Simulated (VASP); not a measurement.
# SrAl2H2 (P-3m1) in VASP: further runs

Runs on SrAl2H2. Level: PBEsol. Tasks: single point.

Program: VASP 6.6.1. These are calculated values, not measurements. Logs are shortened: lines on timing, memory, paths and dates and some standing lists are left out, and cuts for length are marked.

## 1. The cell of the first run

The structure is trigonal, space group P-3m1 (No. 164). Conventional cell: a = 4.344 Å, b = 4.344 Å, c = 5.099 Å, α = 90.00°, β = 90.00°, γ = 120.00°. Sr (site symmetry -3m) has 6 H at 2.56 Å within 3.4 Å. Within 2.4 Å of Al (site symmetry 3m) lie 1 H at 1.84 Å. Within 2.4 Å of H (site symmetry 3m) lie 1 Al at 1.84 Å.

## 2. Single point, PBEsol (strain -0.040 along x and y, +0.080 along z)

The input, INCAR:

```
  ALGO = Normal
  EDIFF = 1E-6
  ENCUT = 520
  GGA = PS
  ISIF = 2
  ISMEAR = 0
  LASPH = T
  LCHARG = T
  LELF = T
  LREAL = F
  LVHAR = T
  LWAVE = F
  NBANDS = 17
  NELM = 100
  PREC = Accurate
  SIGMA = 0.15
```

The input, KPOINTS:

```
k-points
0
Gamma
  12 12 10
```

The input, POSCAR:

```
SrAl2H2
1.0
    4.3442860214      0.0000000000      0.0000000000
   -2.1721430107      3.7622620558      0.0000000000
    0.0000000000      0.0000000000      5.0991120000
Sr Al H
1 2 2
Direct
    0.0000000000      0.0000000000      0.0000000000
    0.3333333333      0.6666666667      0.4589000000
    0.6666666667      0.3333333333      0.5411000000
    0.3333333333      0.6666666667      0.0976000000
    0.6666666667      0.3333333333      0.9024000000
```

Potentials or basis: VASP PAW PBE potentials, release 64 (Sr_sv, Al, H).

Started as:

```
$ cat potpaw_PBE.64/Sr_sv/POTCAR potpaw_PBE.64/Al/POTCAR potpaw_PBE.64/H/POTCAR > POTCAR
$ mpirun -np 1 vasp_std > vasp.out
```

OUTCAR:

```text
EDIFF = 1E-6
   ENCUT = 520
   GGA = PS
   ISIF = 2
   ISMEAR = 0
   LASPH = T
   LREAL = F
   NELM = 100
   PREC = Accurate

 ion  position               nearest neighbor table
   1  0.000  0.000  0.000-   4 2.56   5 2.56   4 2.56   5 2.56   5 2.56   4 2.56   2 3.43   3 3.43
                             2 3.43   3 3.43   2 3.43   3 3.43   3 3.73   2 3.73   2 3.73   3 3.73
   2  0.333  0.667  0.459-   4 1.84   3 2.54   3 2.54   3 2.54   1 3.43   1 3.43   1 3.43   1 3.73
                             1 3.73   1 3.73
   3  0.667  0.333  0.541-   5 1.84   2 2.54   2 2.54   2 2.54   1 3.43   1 3.43   1 3.43   1 3.73
                             1 3.73   1 3.73
   4  0.333  0.667  0.098-   2 1.84   1 2.56   1 2.56   1 2.56
   5  0.667  0.333  0.902-   3 1.84   1 2.56   1 2.56   1 2.56

  LATTYP: Found a hexagonal cell.
 ALAT       =     4.3442860214
 C/A-ratio  =     1.1737514461

  Lattice vectors:

 A1 = (   4.3442860214,   0.0000000000,   0.0000000000)
 A2 = (  -2.1721430107,   3.7622620558,   0.0000000000)
 A3 = (   0.0000000000,   0.0000000000,   5.0991120000)

Analysis of symmetry for initial positions (statically):
=====================================================================
 Subroutine PRICEL returns:
 Original cell was already a primitive cell.

 Routine SETGRP: Setting up the symmetry group for a
 hexagonal supercell.

 Subroutine GETGRP returns: Found 12 space group operations
 (whereof 12 operations were pure point group operations)
 out of a pool of 24 trial point group operations.

The static configuration has the point symmetry D_3d.

Analysis of symmetry for dynamics (positions and initial velocities):
=====================================================================
 Subroutine PRICEL returns:
 Original cell was already a primitive cell.

 Routine SETGRP: Setting up the symmetry group for a
 hexagonal supercell.

 Subroutine GETGRP returns: Found 12 space group operations
 (whereof 12 operations were pure point group operations)
 out of a pool of 24 trial point group operations.

The dynamic configuration has the point symmetry D_3d.

 Subroutine INISYM returns: Found 12 space group operations
 (whereof 12 operations are pure point group operations),
 and found     1 'primitive' translations

----------------------------------------------------------------------------------------

                                     Primitive cell

  volume of cell :      83.3416

  direct lattice vectors                    reciprocal lattice vectors
     4.344286021  0.000000000  0.000000000     0.230187422  0.132898770  0.000000000
    -2.172143011  3.762262056  0.000000000     0.000000000  0.265797540  0.000000000
     0.000000000  0.000000000  5.099112000     0.000000000  0.000000000  0.196112578

  length of vectors
     4.344286021  4.344286021  5.099112000     0.265797540  0.265797540  0.196112578

  position of ions in fractional coordinates (direct lattice)
     0.000000000  0.000000000  0.000000000
     0.333333333  0.666666667  0.458900000
     0.666666667  0.333333333  0.541100000
     0.333333333  0.666666667  0.097600000
     0.666666667  0.333333333  0.902400000

  ion indices of the primitive-cell ions
   primitive index   ion index
                 1           1
                 2           2
                 3           3
                 4           4
                 5           5

----------------------------------------------------------------------------------------

 KPOINTS: k-points

Automatic generation of k-mesh.
 Grid dimensions read from file:
 generate k-points for:   12   12   10

 Generating k-lattice:

  Cartesian coordinates                     Fractional coordinates (reciprocal lattice)
     0.019182285  0.011074898  0.000000000     0.083333333  0.000000000  0.000000000
     0.000000000  0.022149795  0.000000000     0.000000000  0.083333333  0.000000000
     0.000000000  0.000000000  0.019611258     0.000000000  0.000000000  0.100000000

  Length of vectors
     0.022149795  0.022149795  0.019611258

  Shift w.r.t. Gamma in fractional coordinates (k-lattice)
     0.000000000  0.000000000  0.000000000

 Subroutine IBZKPT returns following result:
 ===========================================

 Found    162 irreducible k-points:

 Following reciprocal coordinates:
            Coordinates               Weight
  0.000000  0.000000  0.000000      1.000000
  0.083333  0.000000  0.000000      6.000000
  0.166667  0.000000  0.000000      6.000000
  0.250000 -0.000000  0.000000      6.000000
  0.333333  0.000000  0.000000      6.000000
  0.416667  0.000000  0.000000      6.000000
[... 16 lines left out ...]
  0.166667  0.000000  0.100000      6.000000
  0.000000  0.166667  0.100000      6.000000
 [... further k-points ...]
   k-points           NKPTS =    162   k-points in BZ     NKDIM =    162   number of bands    NBANDS=     17
   number of dos      NEDOS =    301   number of ions     NIONS =      5
   total plane-waves  NPLWV =  40960
   dimension x,y,z NGX =    32 NGY =   32 NGZ =   40
   dimension x,y,z NGXF=    64 NGYF=   64 NGZF=   80
   ions per type =               1   2   2
   NGX,Y,Z   is equivalent  to a cutoff of  12.25, 12.25, 13.04 a.u.
   NGXF,Y,Z  is equivalent  to a cutoff of  24.49, 24.49, 26.08 a.u.
 SYSTEM =  unknown system
   PREC   = accura    normal or accurate (medium, high low for compatibility)
   ISTART =      0    job   : 0-new  1-cont  2-samecut
   ICHARG =      2    charge: 1-file 2-atom 10-const
   ISPIN  =      1    spin polarized calculation?
   LNONCOLLINEAR =      F non collinear calculations
   LSORBIT =      F    spin-orbit coupling
   LASPH  =      T    aspherical Exc in radial PAW
   ENCUT  =  520.0 eV  38.22 Ry    6.18 a.u.   8.08  8.08  9.48*2*pi/ulx,y,z
   NELM   =    100;   NELMIN=  2; NELMDL= -5     # of ELM steps
   EDIFF  = 0.1E-05   stopping-criterion for ELM
   LREAL  =      F    real-space projection
   EDIFFG = 0.1E-04   stopping-criterion for IOM
   NSW    =      0    number of steps for IOM
   IBRION =     -1    ionic relax: 0-MD 1-quasi-New 2-CG
   NFREE  =      0    steps in history (QN), initial steepest desc. (CG)
   ISIF   =      2    stress and relaxation
   ISYM   =      2    0-nonsym 1-usesym 2-fastsym
   POTIM  = 0.5000    time-step for ionic-motion
   TEBEG  =    0.0;   TEEND  =   0.0 temperature during run
   PSTRESS=    0.0 pullay stress
   NELECT =      18.0000    total number of electrons
   NUPDOWN=      -1.0000    fix difference up-down
   EMIN   =  10.00;   EMAX   =-10.00  energy-range for DOS
   EFERMI =   0.00;   METHOD = LEGACY
   ISMEAR =     0;   SIGMA  =   0.15  broadening in eV -4-tet -1-fermi 0-gaus
   EFERMI_NEDOS =   21; number of points for ismear=-14 and -15
   IALGO  =     38    algorithm
   IMIX   =      4    mixing-type and parameters
     AMIX     =   0.40;   BMIX     =  1.00
     AMIX_MAG =   1.60;   BMIX_MAG =  1.00
  volume/ion in A,a.u.               =      16.67       112.48
  Fermi-wavevector in a.u.,A,eV,Ry     =   0.982227  1.856139 13.126479  0.964769
  Thomas-Fermi vector in A             =   2.113293
   LORBIT       =      0    0 simple, 1 ext, 2 COOP (PROOUT), +10 PAW based schemes
   GGA     = PS    functional components
   LHFCALC =     F    Hartree Fock is set to
   AEXX    =    0.0000 exact exchange contribution
   IVDW    =     0    specifies the selected vdW correction
   LEPSILON=     F    determine dielectric tensor
   LRPA    =     F    only Hartree local field effects (RPA)
 non-spin polarized calculation
 Gauss-broadening in eV      SIGMA  =   0.15
  energy-cutoff  :      520.00
  volume of cell :       83.34
 maximum number of plane-waves:      2261
   NGX = 17   NGY = 17   NGZ = 19

 number of electron      18.0000001 magnetization

 Free energy of the ion-electron system (eV)
  ---------------------------------------------------
  ext. energy  EPLUGINS =         0.00000000
  ---------------------------------------------------
  free energy    TOTEN  =       -17.90928709 eV

  energy without entropy =      -17.90099582  energy(sigma->0) =      -17.90514145

 E-fermi :   4.0135     XC(G=0):  -9.2125

 val. band max:        4.0104316681   @ k =   0.3333   0.0833   0.1000
 cond. band min:       4.0165518374   @ k =   0.3333   0.0000   0.0000
 fundamental gap:      0.0061201693
 Fermi energy:         4.0134551019

 k-point     1 :       0.0000    0.0000    0.0000
  band No.  band energies     occupation
      1     -31.5389      2.00000
      2     -13.6362      2.00000
      3     -13.5234      2.00000
      4     -13.5234      2.00000
      5      -4.7007      2.00000
      6      -0.0234      2.00000
[... 9 lines left out ...]
     16       8.0721      0.00000
     17       8.2941      0.00000

 k-point     2 :       0.0833    0.0000    0.0000
  band No.  band energies     occupation
      1     -31.5383      2.00000
      2     -13.6341      2.00000
      3     -13.5381      2.00000
      4     -13.5260      2.00000
      5      -4.6219      2.00000
      6      -0.1135      2.00000
[... 9 lines left out ...]
     16       8.2230      0.00000
     17       8.5270      0.00000

 k-point     3 :       0.1667    0.0000    0.0000
  band No.  band energies     occupation
      1     -31.5365      2.00000
      2     -13.6284      2.00000
      3     -13.5778      2.00000
      4     -13.5333      2.00000
      5      -4.3916      2.00000
      6      -0.3682      2.00000
[... 9 lines left out ...]
     16       8.7643      0.00000
     17       8.8881      0.00000

 k-point     4 :       0.2500   -0.0000    0.0000
  band No.  band energies     occupation
      1     -31.5340      2.00000
      2     -13.6318      2.00000
      3     -13.6199      2.00000
      4     -13.5432      2.00000
      5      -4.0275      2.00000
      6      -0.7481      2.00000
[... 9 lines left out ...]
     16       9.2365      0.00000
     17       9.7999      0.00000
[... 343 lines left out ...]
      1     -31.5382      2.00000
      2     -13.6374      2.00000
      3     -13.5379      2.00000
      4     -13.5259      2.00000
      5      -4.5640      2.00000
      6      -0.6504      2.00000
[... 9 lines left out ...]
     16       8.1794      0.00000
     17       8.8128      0.00000

 k-point    23 :       0.1667    0.0000    0.1000
  band No.  band energies     occupation
      1     -31.5364      2.00000
      2     -13.6317      2.00000
      3     -13.5774      2.00000
      4     -13.5331      2.00000
      5      -4.3343      2.00000
      6      -0.7044      2.00000
[... 9 lines left out ...]
     16       8.6328      0.00000
     17       8.8904      0.00000

 k-point    24 :       0.0000    0.1667    0.1000
  band No.  band energies     occupation
      1     -31.5364      2.00000
      2     -13.6315      2.00000
      3     -13.5775      2.00000
      4     -13.5331      2.00000
      5      -4.3389      2.00000
      6      -0.6418      2.00000
[... 9 lines left out ...]
     16       8.5527      0.00000
     17       8.9477      0.00000

 [... further k-points ...]
[... 5 lines left out ...]
  --------------------------------------------------------------------------------------
  -------------------------------------------------------------------------------------
  Total        1.9644319      1.9644319     -4.0849259      0.0000000      0.0000000      0.0000000
  in kB       37.7646584     37.7646584    -78.5294862      0.0000000      0.0000000      0.0000000
  external PRESSURE =      -1.0000565 kB  Pullay stress =       0.0000000 kB

 VOLUME and BASIS-vectors are now :
 -----------------------------------------------------------------------------
  energy-cutoff  :      520.00
  volume of cell :       83.34
      direct lattice vectors                 reciprocal lattice vectors
     4.344286021  0.000000000  0.000000000     0.230187422  0.132898770  0.000000000
    -2.172143011  3.762262056  0.000000000     0.000000000  0.265797540  0.000000000
     0.000000000  0.000000000  5.099112000     0.000000000  0.000000000  0.196112578

 POSITION                                       TOTAL-FORCE (eV/Angst)
 -----------------------------------------------------------------------------------
      0.00000      0.00000      0.00000        -0.000000      0.000000      0.000000
     -0.00000      2.50817      2.33998         0.000000      0.000000     -0.439640
      2.17214      1.25409      2.75913        -0.000000      0.000000      0.439640
     -0.00000      2.50817      0.49767         0.000000     -0.000000      0.592305
      2.17214      1.25409      4.60144        -0.000000      0.000000     -0.592305
 -----------------------------------------------------------------------------------
    total drift:                                0.000000     -0.000000      0.000000

  FREE ENERGIE OF THE ION-ELECTRON SYSTEM (eV)
  ---------------------------------------------------
  free  energy   TOTEN  =       -17.9092870905 eV

  energy  without entropy=      -17.9009958171  energy(sigma->0) =      -17.90514145
```

Wall time 7.6 min (1 thread of Oxide Virtual Turin-like, shared host); peak memory 0.34 GiB.

Results:

```
Free energy            : -17.9093 eV
Pressure               : -0.1 GPa
Largest force          : 0.592 eV/Å
Band gap on the k mesh : zero (band 9 reaches 4.67 eV, above the bottom of band 10 at 3.59 eV)
```

Forces on the atoms (eV/Å):
```
Sr   0.000  0.000  0.000
Al   0.000  0.000 -0.440
Al   0.000  0.000  0.440
H    0.000  0.000  0.592
H    0.000  0.000 -0.592
```

Caveat: the cell differs from its parent crystal (strain -0.040 along x and y, +0.080 along z); the PAW data sets were made with another functional, which shifts forces and pressure a little.

(Continued in part 2 of 2.)
